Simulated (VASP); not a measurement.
Input of a VASP 6.6.1 run:

The input INCAR:

```
SYSTEM = GaBi
PREC = Accurate
ENCUT = 520
EDIFF = 1E-7
ISMEAR = -1
SIGMA = 0.05
LREAL = .FALSE.
LASPH = .TRUE.
NELM = 60
ALGO = Fast
ISIF = 2
LWAVE = .FALSE.
LCHARG = .TRUE.
LDIPOL = .TRUE.
IDIPOL = 3
DIPOL = 0.5 0.5 0.500
GGA = RE
LELF = .TRUE.
LVHAR = .TRUE.
LVACPOTAV = .TRUE.
```

The input KPOINTS:

```
regular mesh
0
G
  5 5 1
  0 0 0
```

File POSCAR:

```
GaBi
1.0
    4.5009669468      0.0000000000      0.0000000000
   -2.2504834734      3.8979517175      0.0000000000
    0.0000000000      0.0000000000     23.2688042766
Bi Ga
3 3
Direct
    0.3333333333      0.6666666667      0.3223199573
    0.6666666667      0.3333333333      0.4802577730
    0.0000000000      0.0000000000      0.6381955888
    0.6666666667      0.3333333333      0.3618044112
    0.0000000000      0.0000000000      0.5197422270
    0.3333333333      0.6666666667      0.6776800427
```

Potentials or basis: VASP PAW PBE potentials, release 64 (Bi_d, Ga_d).

Launch:

```sh
$ cat potpaw_PBE.64/Bi_d/POTCAR potpaw_PBE.64/Ga_d/POTCAR > POTCAR
$ mpirun -np 1 vasp_std > vasp.out
```

Problem. Predict the work function of the upper face.

Solution. 3.50 eV.

Problem. What does it give for the work function of the lower face?

Solution. 4.57 eV.

Problem. Estimate the largest force.

Solution. 0.761 eV/Å.

Problem. What does it give for the band gap on the k mesh?

Solution. None (metal or under the smearing width).

Forces on the atoms (eV/Å):
```
Bi   0.000  0.000 -0.368
Bi   0.000  0.000  0.387
Bi   0.000  0.000  0.761
Ga   0.000  0.000 -0.164
Ga   0.000  0.000 -0.435
Ga   0.000  0.000 -0.182
```

Caveat: the PAW data sets were made with another functional, which shifts forces and pressure a little; spin-orbit coupling is left out, which moves the levels of the heavy elements.

Run time: the VASP run behind this took 7.1 min of wall time on one MPI rank of AMD EPYC 7R13 (Zen 3). The host was shared with other jobs.
